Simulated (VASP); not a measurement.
# MgO (Fm-3m) in VASP: notebook

Runs on MgO. Level: LDA. Tasks: single point.

Program: VASP 6.6.1. These are calculated values, not measurements. Logs are shortened: lines on timing, memory, paths and dates and some standing lists are left out, and cuts for length are marked.

**1. The undisturbed crystal**

Symmetry: Fm-3m, No. 225, cubic system. The conventional cell has a = 4.270 Å, b = 4.270 Å, c = 4.270 Å, α = 90.00°, β = 90.00°, γ = 90.00°. Mg (site symmetry m-3m) is surrounded by 6 O at 2.14 Å. O (site symmetry m-3m) has 6 Mg at 2.14 Å as nearest neighbours.

**2. Single point, LDA (biaxial strain -2%)**

INCAR

```
PREC     = Accurate       # precision mode
ENCUT    = 520            # plane-wave cutoff, eV
EDIFF    = 1E-7           # SCF threshold, eV
ISMEAR   = 0              # smearing method
SIGMA    = 0.01           # smearing width, eV
LREAL    = False          # projectors in reciprocal space
LASPH    = True           # aspherical terms in the spheres
NELM     = 100            # most SCF steps
ALGO     = Normal         # electronic algorithm
ISIF     = 2              # what is computed and relaxed
LWAVE    = False          # write WAVECAR
LCHARG   = True           # write CHGCAR
GGA      = CA             # functional
LELF     = True           # ELF
LVHAR    = True         
NBANDS   = 11             # bands
LUSENCCL = False
```

KPOINTS

```
Automatic mesh
0
Gamma
  8 8 8
```

POSCAR

```
MgO
1.0
    0.0000000000      2.0924470000      2.1682587050
    2.0924470000      0.0000000000      2.1682587050
    2.0924470000      2.0924470000      0.0000000000
Mg O
1 1
Direct
    0.0000000000      0.0000000000      0.0000000000
    0.5000000000      0.5000000000      0.5000000000
```

Potentials or basis: VASP PAW LDA potentials, release 64 (Mg, O).

On the command line:

```
$ cat potpaw_LDA.64/Mg/POTCAR potpaw_LDA.64/O/POTCAR > POTCAR
$ mpirun -np 1 vasp_std > vasp.out
```

OUTCAR:

```text
PREC = Accurate
   ENCUT = 520
   EDIFF = 1E-7
   ISMEAR = 0
   LREAL = False
   LASPH = True
   NELM = 100
   ISIF = 2
   GGA = CA

 ion  position               nearest neighbor table
   1  0.000  0.000  0.000-   2 2.09   2 2.09   2 2.09   2 2.09   2 2.17   2 2.17
   2  0.500  0.500  0.500-   1 2.09   1 2.09   1 2.09   1 2.09   1 2.17   1 2.17

  LATTYP: Found a body centered tetragonal cell.
 ALAT       =     2.9591669259
 C/A-ratio  =     1.4654521082

  Lattice vectors:

 A1 = (  -2.0924470000,   0.0000000000,   2.1682587050)
 A2 = (   2.0924470000,   0.0000000000,   2.1682587050)
 A3 = (   0.0000000000,   2.0924470000,  -2.1682587050)

Analysis of symmetry for initial positions (statically):
=====================================================================
 Subroutine PRICEL returns:
 Original cell was already a primitive cell.

 Routine SETGRP: Setting up the symmetry group for a
 body centered tetragonal supercell.

 Subroutine GETGRP returns: Found 16 space group operations
 (whereof 16 operations were pure point group operations)
 out of a pool of 16 trial point group operations.

The static configuration has the point symmetry D_4h.

Analysis of symmetry for dynamics (positions and initial velocities):
=====================================================================
 Subroutine PRICEL returns:
 Original cell was already a primitive cell.

 Routine SETGRP: Setting up the symmetry group for a
 body centered tetragonal supercell.

 Subroutine GETGRP returns: Found 16 space group operations
 (whereof 16 operations were pure point group operations)
 out of a pool of 16 trial point group operations.

The dynamic configuration has the point symmetry D_4h.

 Subroutine INISYM returns: Found 16 space group operations
 (whereof 16 operations are pure point group operations),
 and found     1 'primitive' translations

----------------------------------------------------------------------------------------

                                     Primitive cell

  volume of cell :      18.9867

  direct lattice vectors                    reciprocal lattice vectors
     0.000000000  2.092447000  2.168258705    -0.238954678  0.238954678  0.230599789
     2.092447000  0.000000000  2.168258705     0.238954678 -0.238954678  0.230599789
     2.092447000  2.092447000  0.000000000     0.238954678  0.238954678 -0.230599789

  length of vectors
     3.013250779  3.013250779  2.959166926     0.409114824  0.409114824  0.409114824

  position of ions in fractional coordinates (direct lattice)
     0.000000000  0.000000000  0.000000000
     0.500000000  0.500000000  0.500000000

  ion indices of the primitive-cell ions
   primitive index   ion index
                 1           1
                 2           2

----------------------------------------------------------------------------------------

 KPOINTS: Automatic mesh

Automatic generation of k-mesh.
 Grid dimensions read from file:
 generate k-points for:    8    8    8

 Generating k-lattice:

  Cartesian coordinates                     Fractional coordinates (reciprocal lattice)
    -0.029869335  0.029869335  0.028824974     0.125000000 -0.000000000  0.000000000
     0.029869335 -0.029869335  0.028824974    -0.000000000  0.125000000  0.000000000
     0.029869335  0.029869335 -0.028824974     0.000000000  0.000000000  0.125000000

  Length of vectors
     0.051139353  0.051139353  0.051139353

  Shift w.r.t. Gamma in fractional coordinates (k-lattice)
     0.000000000  0.000000000  0.000000000

 Subroutine IBZKPT returns following result:
 ===========================================

 Found     59 irreducible k-points:

 Following reciprocal coordinates:
            Coordinates               Weight
  0.000000  0.000000  0.000000      1.000000
  0.125000  0.000000  0.000000      8.000000
  0.250000  0.000000  0.000000      8.000000
  0.375000  0.000000  0.000000      8.000000
  0.500000  0.000000  0.000000      4.000000
  0.125000  0.125000  0.000000      2.000000
[... 16 lines left out ...]
  0.250000  0.000000  0.125000     16.000000
  0.375000  0.000000  0.125000     16.000000
 [... further k-points ...]
   k-points           NKPTS =     59   k-points in BZ     NKDIM =     59   number of bands    NBANDS=     11
   number of dos      NEDOS =    301   number of ions     NIONS =      2
   total plane-waves  NPLWV =  13824
   dimension x,y,z NGX =    24 NGY =   24 NGZ =   24
   dimension x,y,z NGXF=    48 NGYF=   48 NGZF=   48
   ions per type =               1   1
   NGX,Y,Z   is equivalent  to a cutoff of  13.24, 13.24, 13.48 a.u.
   NGXF,Y,Z  is equivalent  to a cutoff of  26.48, 26.48, 26.97 a.u.
 SYSTEM =  unknown system
   PREC   = accura    normal or accurate (medium, high low for compatibility)
   ISTART =      0    job   : 0-new  1-cont  2-samecut
   ICHARG =      2    charge: 1-file 2-atom 10-const
   ISPIN  =      1    spin polarized calculation?
   LNONCOLLINEAR =      F non collinear calculations
   LSORBIT =      F    spin-orbit coupling
   LASPH  =      T    aspherical Exc in radial PAW
   ENCUT  =  520.0 eV  38.22 Ry    6.18 a.u.   5.60  5.60  5.50*2*pi/ulx,y,z
   NELM   =    100;   NELMIN=  2; NELMDL= -5     # of ELM steps
   EDIFF  = 0.1E-06   stopping-criterion for ELM
   LREAL  =      F    real-space projection
   EDIFFG = 0.1E-05   stopping-criterion for IOM
   NSW    =      0    number of steps for IOM
   IBRION =     -1    ionic relax: 0-MD 1-quasi-New 2-CG
   NFREE  =      0    steps in history (QN), initial steepest desc. (CG)
   ISIF   =      2    stress and relaxation
   ISYM   =      2    0-nonsym 1-usesym 2-fastsym
   POTIM  = 0.5000    time-step for ionic-motion
   TEBEG  =    0.0;   TEEND  =   0.0 temperature during run
   PSTRESS=    0.0 pullay stress
   NELECT =       8.0000    total number of electrons
   NUPDOWN=      -1.0000    fix difference up-down
   EMIN   =  10.00;   EMAX   =-10.00  energy-range for DOS
   EFERMI =   0.00;   METHOD = LEGACY
   ISMEAR =     0;   SIGMA  =   0.01  broadening in eV -4-tet -1-fermi 0-gaus
   EFERMI_NEDOS =   21; number of points for ismear=-14 and -15
   IALGO  =     38    algorithm
   IMIX   =      4    mixing-type and parameters
     AMIX     =   0.40;   BMIX     =  1.00
     AMIX_MAG =   1.60;   BMIX_MAG =  1.00
  volume/ion in A,a.u.               =       9.49        64.06
  Fermi-wavevector in a.u.,A,eV,Ry     =   1.227312  2.319283 20.494369  1.506294
  Thomas-Fermi vector in A             =   2.362280
   LORBIT       =      0    0 simple, 1 ext, 2 COOP (PROOUT), +10 PAW based schemes
   GGA     = CA    functional components
   LHFCALC =     F    Hartree Fock is set to
   AEXX    =    0.0000 exact exchange contribution
   IVDW    =     0    specifies the selected vdW correction
   LEPSILON=     F    determine dielectric tensor
   LRPA    =     F    only Hartree local field effects (RPA)
 non-spin polarized calculation
 Gauss-broadening in eV      SIGMA  =   0.01
  energy-cutoff  :      520.00
  volume of cell :       18.99
 maximum number of plane-waves:       540
 NGX is ok and might be reduce to    24
   NGX = 11   NGY = 11   NGZ = 11

 number of electron       8.0000003 magnetization

 Free energy of the ion-electron system (eV)
  ---------------------------------------------------
  ext. energy  EPLUGINS =         0.00000000
  ---------------------------------------------------
  free energy    TOTEN  =       -13.40030211 eV

  energy without entropy =      -13.40030211  energy(sigma->0) =      -13.40030211

 E-fermi :   2.8996     XC(G=0): -11.5121

 val. band max:        2.8050934759   @ k =   0.0000   0.0000   0.0000
 cond. band min:       7.2492497717   @ k =   0.0000   0.0000   0.0000
 fundamental gap:      4.4441562958
 Fermi energy:         2.8995950197

 k-point     1 :       0.0000    0.0000    0.0000
  band No.  band energies     occupation
      1     -14.1633      2.00000
      2       2.7307      2.00000
      3       2.7307      2.00000
      4       2.8051      2.00000
      5       7.2492      0.00000
      6      17.9565      0.00000
      7      18.3362      0.00000
      8      18.3362      0.00000
      9      22.1949      0.00000
     10      23.2539      0.00000
     11      24.3811      0.00000

 k-point     2 :       0.1250    0.0000    0.0000
  band No.  band energies     occupation
      1     -13.9975      2.00000
      2       1.7935      2.00000
      3       2.6388      2.00000
      4       2.6688      2.00000
      5       8.1582      0.00000
      6      16.5571      0.00000
      7      18.4049      0.00000
      8      18.7010      0.00000
      9      22.3100      0.00000
     10      23.2522      0.00000
     11      24.2235      0.00000

 k-point     3 :       0.2500    0.0000    0.0000
  band No.  band energies     occupation
      1     -13.5658      2.00000
      2       0.0907      2.00000
      3       2.4080      2.00000
      4       2.4261      2.00000
      5       9.5810      0.00000
      6      15.0092      0.00000
      7      18.7225      0.00000
      8      19.2698      0.00000
      9      22.1255      0.00000
     10      22.6707      0.00000
     11      24.1759      0.00000

 k-point     4 :       0.3750    0.0000    0.0000
  band No.  band energies     occupation
      1     -13.0767      2.00000
      2      -1.3183      2.00000
      3       2.1645      2.00000
      4       2.2251      2.00000
      5      10.2855      0.00000
      6      14.7669      0.00000
      7      18.4233      0.00000
      8      19.1605      0.00000
      9      23.2519      0.00000
     10      23.7105      0.00000
     11      23.8418      0.00000
[... 239 lines left out ...]
 k-point    22 :       0.1250    0.0000    0.1250
  band No.  band energies     occupation
      1     -13.9381      2.00000
      2       1.6950      2.00000
      3       2.4706      2.00000
      4       2.5764      2.00000
      5       8.4496      0.00000
      6      16.0921      0.00000
      7      18.5283      0.00000
      8      18.7004      0.00000
      9      21.3582      0.00000
     10      24.0280      0.00000
     11      25.5069      0.00000

 k-point    23 :       0.2500    0.0000    0.1250
  band No.  band energies     occupation
      1     -13.5961      2.00000
      2       0.4652      2.00000
      3       2.2288      2.00000
      4       2.3097      2.00000
      5       9.7205      0.00000
      6      14.7031      0.00000
      7      18.7867      0.00000
      8      19.0595      0.00000
      9      20.4274      0.00000
     10      23.9827      0.00000
     11      26.1734      0.00000

 k-point    24 :       0.3750    0.0000    0.1250
  band No.  band energies     occupation
      1     -13.1280      2.00000
      2      -0.8615      2.00000
      3       1.9208      2.00000
      4       2.0426      2.00000
      5      10.7615      0.00000
      6      14.3068      0.00000
      7      17.8587      0.00000
      8      19.0484      0.00000
      9      21.6181      0.00000
     10      24.6388      0.00000
     11      25.7184      0.00000

 [... further k-points ...]
[... 5 lines left out ...]
  --------------------------------------------------------------------------------------
  -------------------------------------------------------------------------------------
  Total       -0.9217543     -0.9217543     -1.5808686      0.0000000      0.0000000      0.0000000
  in kB      -77.7813967    -77.7813967   -133.4001498      0.0000000      0.0000000      0.0000000
  external PRESSURE =     -96.3209810 kB  Pullay stress =       0.0000000 kB

 VOLUME and BASIS-vectors are now :
 -----------------------------------------------------------------------------
  energy-cutoff  :      520.00
  volume of cell :       18.99
      direct lattice vectors                 reciprocal lattice vectors
     0.000000000  2.092447000  2.168258705    -0.238954678  0.238954678  0.230599789
     2.092447000  0.000000000  2.168258705     0.238954678 -0.238954678  0.230599789
     2.092447000  2.092447000  0.000000000     0.238954678  0.238954678 -0.230599789

 POSITION                                       TOTAL-FORCE (eV/Angst)
 -----------------------------------------------------------------------------------
      0.00000      0.00000      0.00000         0.000000      0.000000      0.000000
      2.09245      2.09245      2.16826         0.000000     -0.000000      0.000000
 -----------------------------------------------------------------------------------
    total drift:                               -0.000000     -0.000000      0.000000

  FREE ENERGIE OF THE ION-ELECTRON SYSTEM (eV)
  ---------------------------------------------------
  free  energy   TOTEN  =       -13.4003021128 eV

  energy  without entropy=      -13.4003021128  energy(sigma->0) =      -13.40030211
```

Wall time 58 s (1 × NVIDIA H100 80GB with 1 thread of AMD EPYC 7R13 (Zen 3), shared host); peak memory 1.2 GiB.

What came out:

* Free energy: -13.4003 eV
* Pressure: -9.6 GPa
* Band gap on the k mesh: 4.44 eV, direct

Caveat: the cell was measured hot, at 1305 K.

**3. Single point, LDA (biaxial strain +1%)**

INCAR

```
SYSTEM = MgO
ALGO = Normal
EDIFF = 1E-7
ENCUT = 520
GGA = CA
ISIF = 2
ISMEAR = 0
LASPH = .True.
LCHARG = .False.
LREAL = .False.
LUSENCCL = .False.
LWAVE = .False.
NBANDS = 11
NELM = 100
PREC = Accurate
SIGMA = 0.01
```

KPOINTS

```
k-points
0
Gamma
  8 8 8
  0 0 0
```

POSCAR

```
MgO
1.0
    0.0000000000      2.1565015000      2.1208152746
    2.1565015000      0.0000000000      2.1208152746
    2.1565015000      2.1565015000      0.0000000000
Mg O
1 1
Direct
    0.0000000000      0.0000000000      0.0000000000
    0.5000000000      0.5000000000      0.5000000000
```

Potentials or basis: VASP PAW LDA potentials, release 64 (Mg, O).

On the command line:

```
$ cat potpaw_LDA.64/Mg/POTCAR potpaw_LDA.64/O/POTCAR > POTCAR
$ mpirun -np 1 vasp_std > vasp.out
```

Wall time 59 s (1 × NVIDIA H100 80GB with 1 thread of AMD EPYC 7R13 (Zen 3), shared host); peak memory 1.2 GiB.

Results (log left out):

```yaml
Free_energy: -13.3500 eV
Pressure: -14.7 GPa
Band_gap_on_the_k_mesh: 4.13 eV, direct
```

Stress tensor (GPa, compression positive):
```
-15.47   0.00   0.00
  0.00 -15.47   0.00
  0.00   0.00 -13.26
```

Levels at points of the mesh, in eV from the valence-band top:
```csv
k point,band 1,band 2,band 3,band 4,band 5,band 6,band 7,band 8,band 9
"(0.00, 0.00, 0.00)",-16.74,-0.04,0.00,0.00,4.13,15.16,15.16,15.33,19.10
"(0.50, 0.00, 0.00)",-15.53,-4.48,-0.64,-0.61,7.38,11.78,15.26,15.63,19.75
"(0.50, 0.50, 0.00)",-15.24,-3.91,-1.36,-1.36,8.71,9.11,12.47,17.69,17.69
"(0.50, 0.00, 0.50)",-15.29,-3.96,-1.34,-1.24,8.88,9.12,12.25,17.73,18.04
```

Caveat: the cell was measured hot, at 1305 K.
